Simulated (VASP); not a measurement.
# LuZn (Pm-3m) in VASP: a series of runs

The runs below take LuZn through single point, with r2SCAN.

Program: VASP 6.6.1. These are calculated values, not measurements. Logs are shortened: lines on timing, memory, paths and dates and some standing lists are left out, and cuts for length are marked.

## Step 1: The cell of the first run

Symmetry: Pm-3m, No. 221, cubic system. The conventional cell has a = 3.491 Å, b = 3.491 Å, c = 3.491 Å, α = 90.00°, β = 90.00°, γ = 90.00°. Within 4.0 Å of Lu (site symmetry m-3m) lie 8 Zn at 3.02 Å and 6 Lu at 3.49 Å. Within 4.0 Å of Zn (site symmetry m-3m) lie 8 Lu at 3.02 Å and 6 Zn at 3.49 Å.

## Step 2: Single point, r2SCAN

POSCAR

```
LuZn
1.0
    3.4910000000      0.0000000000      0.0000000000
    0.0000000000      3.4910000000      0.0000000000
    0.0000000000      0.0000000000      3.4910000000
Lu Zn
1 1
Direct
    0.0000000000      0.0000000000      0.0000000000
    0.5000000000      0.5000000000      0.5000000000
```

INCAR.step1

```
SYSTEM = LuZn
PREC     = Accurate       ! precision mode
ENCUT    = 520            ! plane-wave cutoff, eV
ISMEAR   = 1              ! smearing method
SIGMA    = 0.25           ! smearing width, eV
LREAL    = .FALSE.        ! projectors in reciprocal space
LASPH    = .TRUE.         ! aspherical terms in the spheres
NELM     = 100            ! most SCF steps
NBANDS   = 26             ! bands
GGA      = PE             ! functional
ALGO     = Normal         ! electronic algorithm
EDIFF    = 1E-4           ! SCF threshold, eV
LWAVE    = .TRUE.         ! write WAVECAR
LCHARG   = .FALSE.        ! write CHGCAR
```

INCAR.step2

```
SYSTEM = LuZn
PREC     = Accurate       ! precision mode
ENCUT    = 520            ! plane-wave cutoff, eV
EDIFF    = 1E-6           ! SCF threshold, eV
ISMEAR   = 1              ! smearing method
SIGMA    = 0.25           ! smearing width, eV
LREAL    = .FALSE.        ! projectors in reciprocal space
LASPH    = .TRUE.         ! aspherical terms in the spheres
NELM     = 100            ! most SCF steps
ALGO     = Normal         ! electronic algorithm
ISIF     = 2              ! what is computed and relaxed
LWAVE    = .FALSE.        ! write WAVECAR
LCHARG   = .FALSE.        ! write CHGCAR
METAGGA  = R2SCAN         ! meta-GGA
LMIXTAU  = .TRUE.       
NBANDS   = 26             ! bands
ISTART   = 1
```

KPOINTS

```
Automatic mesh
0
G
  8 8 8
  0 0 0
```

Potentials or basis: VASP PAW PBE potentials, release 64 (Lu, Zn).

Command:

```
cat potpaw_PBE.64/Lu/POTCAR potpaw_PBE.64/Zn/POTCAR > POTCAR
cp INCAR.step1 INCAR
mpirun -np 1 vasp_std > vasp.out
cp INCAR.step2 INCAR
mpirun -np 1 vasp_std > vasp.out
```

OUTCAR:

```text
SYSTEM = LuZn
   PREC = Accurate
   ENCUT = 520
   EDIFF = 1E-6
   ISMEAR = 1
   LREAL = .FALSE.
   LASPH = .TRUE.
   NELM = 100
   ISIF = 2
   METAGGA = R2SCAN
   ISTART = 1

 ion  position               nearest neighbor table
   1  0.000  0.000  0.000-   2 3.02   2 3.02   2 3.02   2 3.02   2 3.02   2 3.02   2 3.02   2 3.02

   2  0.500  0.500  0.500-   1 3.02   1 3.02   1 3.02   1 3.02   1 3.02   1 3.02   1 3.02   1 3.02

  LATTYP: Found a simple cubic cell.
 ALAT       =     3.4910000000

  Lattice vectors:

 A1 = (   3.4910000000,   0.0000000000,   0.0000000000)
 A2 = (   0.0000000000,   3.4910000000,   0.0000000000)
 A3 = (   0.0000000000,   0.0000000000,   3.4910000000)

Analysis of symmetry for initial positions (statically):
=====================================================================
 Subroutine PRICEL returns:
 Original cell was already a primitive cell.

 Routine SETGRP: Setting up the symmetry group for a
 simple cubic supercell.

 Subroutine GETGRP returns: Found 48 space group operations
 (whereof 48 operations were pure point group operations)
 out of a pool of 48 trial point group operations.

The static configuration has the point symmetry O_h .

Analysis of symmetry for dynamics (positions and initial velocities):
=====================================================================
 Subroutine PRICEL returns:
 Original cell was already a primitive cell.

 Routine SETGRP: Setting up the symmetry group for a
 simple cubic supercell.

 Subroutine GETGRP returns: Found 48 space group operations
 (whereof 48 operations were pure point group operations)
 out of a pool of 48 trial point group operations.

The dynamic configuration has the point symmetry O_h .

 Subroutine INISYM returns: Found 48 space group operations
 (whereof 48 operations are pure point group operations),
 and found     1 'primitive' translations

----------------------------------------------------------------------------------------

                                     Primitive cell

  volume of cell :      42.5451

  direct lattice vectors                    reciprocal lattice vectors
     3.491000000  0.000000000  0.000000000     0.286450874  0.000000000  0.000000000
     0.000000000  3.491000000  0.000000000     0.000000000  0.286450874  0.000000000
     0.000000000  0.000000000  3.491000000     0.000000000  0.000000000  0.286450874

  length of vectors
     3.491000000  3.491000000  3.491000000     0.286450874  0.286450874  0.286450874

  position of ions in fractional coordinates (direct lattice)
     0.000000000  0.000000000  0.000000000
     0.500000000  0.500000000  0.500000000

  ion indices of the primitive-cell ions
   primitive index   ion index
                 1           1
                 2           2

----------------------------------------------------------------------------------------

 KPOINTS: Automatic mesh

Automatic generation of k-mesh.
 Grid dimensions read from file:
 generate k-points for:    8    8    8

 Generating k-lattice:

  Cartesian coordinates                     Fractional coordinates (reciprocal lattice)
     0.035806359  0.000000000  0.000000000     0.125000000  0.000000000  0.000000000
     0.000000000  0.035806359  0.000000000     0.000000000  0.125000000  0.000000000
     0.000000000  0.000000000  0.035806359     0.000000000  0.000000000  0.125000000

  Length of vectors
     0.035806359  0.035806359  0.035806359

  Shift w.r.t. Gamma in fractional coordinates (k-lattice)
     0.000000000  0.000000000  0.000000000

 Subroutine IBZKPT returns following result:
 ===========================================

 Found     35 irreducible k-points:

 Following reciprocal coordinates:
            Coordinates               Weight
  0.000000  0.000000  0.000000      1.000000
  0.125000  0.000000  0.000000      6.000000
  0.250000  0.000000  0.000000      6.000000
  0.375000  0.000000  0.000000      6.000000
  0.500000  0.000000  0.000000      3.000000
  0.125000  0.125000  0.000000     12.000000
[... 16 lines left out ...]
  0.375000  0.375000  0.125000     24.000000
  0.500000  0.375000  0.125000     24.000000
 [... further k-points ...]
   k-points           NKPTS =     35   k-points in BZ     NKDIM =     35   number of bands    NBANDS=     26
   number of dos      NEDOS =    301   number of ions     NIONS =      2
   total plane-waves  NPLWV =  21952
   dimension x,y,z NGX =    28 NGY =   28 NGZ =   28
   dimension x,y,z NGXF=    56 NGYF=   56 NGZF=   56
   ions per type =               1   1
   NGX,Y,Z   is equivalent  to a cutoff of  13.33, 13.33, 13.33 a.u.
   NGXF,Y,Z  is equivalent  to a cutoff of  26.67, 26.67, 26.67 a.u.
 SYSTEM =  LuZn
   PREC   = accura    normal or accurate (medium, high low for compatibility)
   ISTART =      1    job   : 0-new  1-cont  2-samecut
   ICHARG =      0    charge: 1-file 2-atom 10-const
   ISPIN  =      1    spin polarized calculation?
   LNONCOLLINEAR =      F non collinear calculations
   LSORBIT =      F    spin-orbit coupling
   LASPH  =      T    aspherical Exc in radial PAW
   ENCUT  =  520.0 eV  38.22 Ry    6.18 a.u.   6.49  6.49  6.49*2*pi/ulx,y,z
   NELM   =    100;   NELMIN=  2; NELMDL=  0     # of ELM steps
   EDIFF  = 0.1E-05   stopping-criterion for ELM
   LREAL  =      F    real-space projection
   EDIFFG = 0.1E-04   stopping-criterion for IOM
   NSW    =      0    number of steps for IOM
   IBRION =     -1    ionic relax: 0-MD 1-quasi-New 2-CG
   NFREE  =      0    steps in history (QN), initial steepest desc. (CG)
   ISIF   =      2    stress and relaxation
   ISYM   =      2    0-nonsym 1-usesym 2-fastsym
   POTIM  = 0.5000    time-step for ionic-motion
   TEBEG  =    0.0;   TEEND  =   0.0 temperature during run
   PSTRESS=    0.0 pullay stress
   NELECT =      37.0000    total number of electrons
   NUPDOWN=      -1.0000    fix difference up-down
   EMIN   =  10.00;   EMAX   =-10.00  energy-range for DOS
   EFERMI =   0.00;   METHOD = LEGACY
   ISMEAR =     1;   SIGMA  =   0.25  broadening in eV -4-tet -1-fermi 0-gaus
   EFERMI_NEDOS =   21; number of points for ismear=-14 and -15
   IALGO  =     38    algorithm
   IMIX   =      4    mixing-type and parameters
     AMIX     =   0.40;   BMIX     =  1.00
     AMIX_MAG =   1.60;   BMIX_MAG =  1.00
  volume/ion in A,a.u.               =      21.27       143.55
  Fermi-wavevector in a.u.,A,eV,Ry     =   1.562640  2.952961 33.223294  2.441843
  Thomas-Fermi vector in A             =   2.665529
   LORBIT       =      0    0 simple, 1 ext, 2 COOP (PROOUT), +10 PAW based schemes
   METAGGA = R2SCAN    functional components
   LHFCALC =     F    Hartree Fock is set to
   AEXX    =    0.0000 exact exchange contribution
   IVDW    =     0    specifies the selected vdW correction
   LEPSILON=     F    determine dielectric tensor
   LRPA    =     F    only Hartree local field effects (RPA)
 non-spin polarized calculation
 Methfessel and Paxton  Order N= 1 SIGMA  =   0.25
  energy-cutoff  :      520.00
  volume of cell :       42.55
 maximum number of plane-waves:      1189
 NGX is ok and might be reduce to    28
   NGX = 13   NGY = 13   NGZ = 13

 number of electron      37.0000012 magnetization

 Free energy of the ion-electron system (eV)
  ---------------------------------------------------
  ext. energy  EPLUGINS =         0.00000000
  ---------------------------------------------------
  free energy    TOTEN  =       -47.73620585 eV

  energy without entropy =      -47.73302316  energy(sigma->0) =      -47.73514496

 E-fermi :   2.6126     XC(G=0): -12.2096

 val. band max:        2.6093330302   @ k =   0.3750   0.2500   0.1250
 cond. band min:       2.6155220369   @ k =   0.5000   0.5000   0.5000
 fundamental gap:      0.0061890067
 Fermi energy:         2.6126024148

 k-point     1 :       0.0000    0.0000    0.0000
  band No.  band energies     occupation
      1     -55.6094      2.00000
      2     -25.5070      2.00000
      3     -25.5070      2.00000
      4     -25.5070      2.00000
      5      -5.6984      2.00000
      6      -4.9218      2.00000
[... 18 lines left out ...]
     25       7.8430      0.00000
     26      12.0077      0.00000

 k-point     2 :       0.1250    0.0000    0.0000
  band No.  band energies     occupation
      1     -55.6081      2.00000
      2     -25.5448      2.00000
      3     -25.5037      2.00000
      4     -25.5037      2.00000
      5      -5.4434      2.00000
      6      -4.9121      2.00000
[... 18 lines left out ...]
     25       9.2401      0.00000
     26      12.9102      0.00000

 k-point     3 :       0.2500    0.0000    0.0000
  band No.  band energies     occupation
      1     -55.6049      2.00000
      2     -25.6351      2.00000
      3     -25.4959      2.00000
      4     -25.4959      2.00000
      5      -4.8888      2.00000
      6      -4.8813      2.00000
[... 18 lines left out ...]
     25      10.8213      0.00000
     26      12.8747      0.00000

 k-point     4 :       0.3750    0.0000    0.0000
  band No.  band energies     occupation
      1     -55.6017      2.00000
      2     -25.7237      2.00000
      3     -25.4880      2.00000
      4     -25.4880      2.00000
      5      -4.8656      2.00000
      6      -4.7762      2.00000
[... 18 lines left out ...]
     25      12.5059      0.00000
     26      12.5059      0.00000
[... 496 lines left out ...]
      1     -55.5946      2.00000
      2     -25.7364      2.00000
      3     -25.6012      2.00000
      4     -25.5082      2.00000
      5      -4.8557      2.00000
      6      -4.7977      2.00000
[... 18 lines left out ...]
     25      11.1224      0.00000
     26      12.6557      0.00000

 k-point    23 :       0.3750    0.3750    0.1250
  band No.  band energies     occupation
      1     -55.5928      2.00000
      2     -25.6913      2.00000
      3     -25.6872      2.00000
      4     -25.5033      2.00000
      5      -4.8931      2.00000
      6      -4.8004      2.00000
[... 18 lines left out ...]
     25      10.4141      0.00000
     26      12.7743      0.00000

 k-point    24 :       0.5000    0.3750    0.1250
  band No.  band energies     occupation
      1     -55.5915      2.00000
      2     -25.7235      2.00000
      3     -25.6842      2.00000
      4     -25.4997      2.00000
      5      -4.9132      2.00000
      6      -4.8022      2.00000
[... 18 lines left out ...]
     25      10.3093      0.00000
     26      12.6717      0.00000

 [... further k-points ...]

------------------------ aborting loop because EDIFF is reached ----------------------------------------

  FORCE on cell =-STRESS in cart. coord.  units (eV):
  Direction    XX          YY          ZZ          XY          YZ          ZX
  --------------------------------------------------------------------------------------
  -------------------------------------------------------------------------------------
  Total       -0.3699920     -0.3699920     -0.3699920     -0.0000000     -0.0000000      0.0000000
  in kB      -13.9332810    -13.9332810    -13.9332810     -0.0000000     -0.0000000      0.0000000
  external PRESSURE =     -13.9332810 kB  Pullay stress =       0.0000000 kB

 VOLUME and BASIS-vectors are now :
 -----------------------------------------------------------------------------
  energy-cutoff  :      520.00
  volume of cell :       42.55
      direct lattice vectors                 reciprocal lattice vectors
     3.491000000  0.000000000  0.000000000     0.286450874  0.000000000  0.000000000
     0.000000000  3.491000000  0.000000000     0.000000000  0.286450874  0.000000000
     0.000000000  0.000000000  3.491000000     0.000000000  0.000000000  0.286450874

 POSITION                                       TOTAL-FORCE (eV/Angst)
 -----------------------------------------------------------------------------------
      0.00000      0.00000      0.00000         0.000000      0.000000      0.000000
      1.74550      1.74550      1.74550         0.000000      0.000000      0.000000
 -----------------------------------------------------------------------------------
    total drift:                               -0.000000      0.000000      0.000000

  FREE ENERGIE OF THE ION-ELECTRON SYSTEM (eV)
  ---------------------------------------------------
  free  energy   TOTEN  =       -47.7362058519 eV

  energy  without entropy=      -47.7330231629  energy(sigma->0) =      -47.73514496
```

Wall time 1.7 min (1 thread of Intel Xeon Platinum 8488C (Sapphire Rapids), shared host); peak memory 0.2 GiB.

Results:

```
Free energy            : -47.7362 eV
Pressure               : -1.4 GPa
Band gap on the k mesh : zero (an odd number of electrons rules out a gap without spin polarisation)
```

Levels at points of the mesh, in eV from the Fermi level:
| k point | band 15 | band 16 | band 17 | band 18 | band 19 | band 20 | band 21 | band 22 | band 23 | band 24 |
| --- | --- | --- | --- | --- | --- | --- | --- | --- | --- | --- |
| (0.00, 0.00, 0.00) | -5.42 | -5.42 | -5.40 | 0.22 | 0.22 | 5.04 | 5.04 | 5.04 | 5.23 | 5.23 |
| (0.50, 0.00, 0.00) | -5.38 | -5.38 | -4.64 | -4.41 | 0.79 | 1.81 | 1.81 | 5.39 | 6.58 | 8.59 |
| (0.50, 0.50, 0.00) | -5.39 | -5.38 | -4.20 | -0.69 | -0.69 | -0.04 | 3.46 | 3.46 | 6.76 | 7.56 |
| (0.50, 0.50, 0.50) | -5.39 | -5.39 | -2.09 | -2.09 | -2.09 | 0.00 | 5.17 | 5.17 | 5.17 | 6.92 |

Caveat: so wide a smearing shifts energies and pressures; the PAW data sets were made with another functional, which shifts forces and pressure a little; spin-orbit coupling is left out, which moves the levels of the heavy elements.

## Step 3: Single point, r2SCAN

POSCAR is that of step 2.

INCAR.step1

```
SYSTEM = LuZn
PREC = Accurate ; ENCUT = 520
ISMEAR = 1 ; SIGMA = 0.15
LREAL = .FALSE. ; LASPH = .TRUE.
NELM = 100 ; NBANDS = 26
GGA = PE ; ALGO = Normal
EDIFF = 1E-4 ; LWAVE = .TRUE.
LCHARG = .FALSE.
```

INCAR.step2

```
SYSTEM = LuZn
PREC = Accurate ; ENCUT = 520
EDIFF = 1E-6 ; ISMEAR = 1
SIGMA = 0.15 ; LREAL = .FALSE.
LASPH = .TRUE. ; NELM = 100
ALGO = Normal ; ISIF = 2
LWAVE = .FALSE. ; LCHARG = .TRUE.
METAGGA = R2SCAN ; LMIXTAU = .TRUE.
LELF = .TRUE. ; LVHAR = .TRUE.
NBANDS = 26 ; ISTART = 1
```

KPOINTS

```
regular mesh
0
G
  8 8 8
  0 0 0
```

Potentials or basis: VASP PAW PBE potentials, release 64 (Lu, Zn).

Command:

```
cat potpaw_PBE.64/Lu/POTCAR potpaw_PBE.64/Zn/POTCAR > POTCAR
cp INCAR.step1 INCAR
mpirun -np 1 vasp_std > vasp.out
cp INCAR.step2 INCAR
mpirun -np 1 vasp_std > vasp.out
```

Run time: 2 min. Hardware: 1 thread of Intel Xeon Platinum 8488C (Sapphire Rapids), shared host; peak memory 0.2 GiB.

It converged, with:

| Property | Result |
| --- | --- |
| Free energy | -47.7344 eV |
| Pressure | -1.4 GPa |
| Band gap on the k mesh | zero (an odd number of electrons rules out a gap without spin polarisation) |

Levels at points of the mesh, in eV from the Fermi level:
| k point | band 17 | band 18 | band 19 | band 20 | band 21 | band 22 |
| --- | --- | --- | --- | --- | --- | --- |
| (0.00, 0.00, 0.00) | -5.42 | 0.20 | 0.20 | 5.02 | 5.02 | 5.02 |
| (0.50, 0.00, 0.00) | -4.66 | -4.43 | 0.77 | 1.79 | 1.79 | 5.37 |
| (0.50, 0.50, 0.00) | -4.22 | -0.71 | -0.71 | -0.06 | 3.44 | 3.44 |
| (0.50, 0.50, 0.50) | -2.11 | -2.11 | -2.11 | -0.02 | 5.15 | 5.15 |

Caveat: the PAW data sets were made with another functional, which shifts forces and pressure a little; spin-orbit coupling is left out, which moves the levels of the heavy elements.

## Step 4: Single point, r2SCAN

POSCAR is that of step 3.

INCAR.step1

```
SYSTEM = LuZn
PREC = Accurate
ENCUT = 520
ISMEAR = 1
SIGMA = 0.1
LREAL = .FALSE.
LASPH = .TRUE.
NELM = 60
NBANDS = 26
GGA = PE
ALGO = Normal
EDIFF = 1E-4
LWAVE = .TRUE.
LCHARG = .FALSE.
```

INCAR.step2

```
SYSTEM = LuZn
PREC = Accurate
ENCUT = 520
EDIFF = 1E-7
ISMEAR = 1
SIGMA = 0.1
LREAL = .FALSE.
LASPH = .TRUE.
NELM = 60
ALGO = Normal
ISIF = 2
LWAVE = .FALSE.
LCHARG = .FALSE.
METAGGA = R2SCAN
LMIXTAU = .TRUE.
NBANDS = 26
ISTART = 1
```

KPOINTS

```
Automatic mesh
0
G
  8 8 8
  0 0 0
```

Command:

```
cat potpaw_PBE.64/Lu/POTCAR potpaw_PBE.64/Zn/POTCAR > POTCAR
cp INCAR.step1 INCAR
mpirun -np 1 vasp_std > vasp.out
cp INCAR.step2 INCAR
mpirun -np 1 vasp_std > vasp.out
```

It took 2.1 min on 1 thread of Intel Xeon Platinum 8488C (Sapphire Rapids), shared host; peak memory 0.21 GiB.

The run converged. Its results:

- Free energy: -47.7335 eV
- Pressure: -1.4 GPa
- Band gap on the k mesh: zero (an odd number of electrons rules out a gap without spin polarisation)

Levels at points of the mesh, in eV from the Fermi level:
| k point | band 15 | band 16 | band 17 | band 18 | band 19 | band 20 | band 21 | band 22 | band 23 | band 24 |
| --- | --- | --- | --- | --- | --- | --- | --- | --- | --- | --- |
| (0.00, 0.00, 0.00) | -5.44 | -5.44 | -5.42 | 0.20 | 0.20 | 5.02 | 5.02 | 5.02 | 5.21 | 5.21 |
| (0.50, 0.00, 0.00) | -5.40 | -5.40 | -4.66 | -4.43 | 0.77 | 1.79 | 1.79 | 5.37 | 6.55 | 8.56 |
| (0.50, 0.50, 0.00) | -5.41 | -5.40 | -4.22 | -0.71 | -0.71 | -0.06 | 3.43 | 3.43 | 6.73 | 7.53 |
| (0.50, 0.50, 0.50) | -5.42 | -5.42 | -2.11 | -2.11 | -2.11 | -0.02 | 5.15 | 5.15 | 5.15 | 6.90 |

Caveat: the PAW data sets were made with another functional, which shifts forces and pressure a little; spin-orbit coupling is left out, which moves the levels of the heavy elements.

(Part 1 of 2 ends here.)

The gap in the log of VASP goes by the Fermi energy; the results here count the filled bands.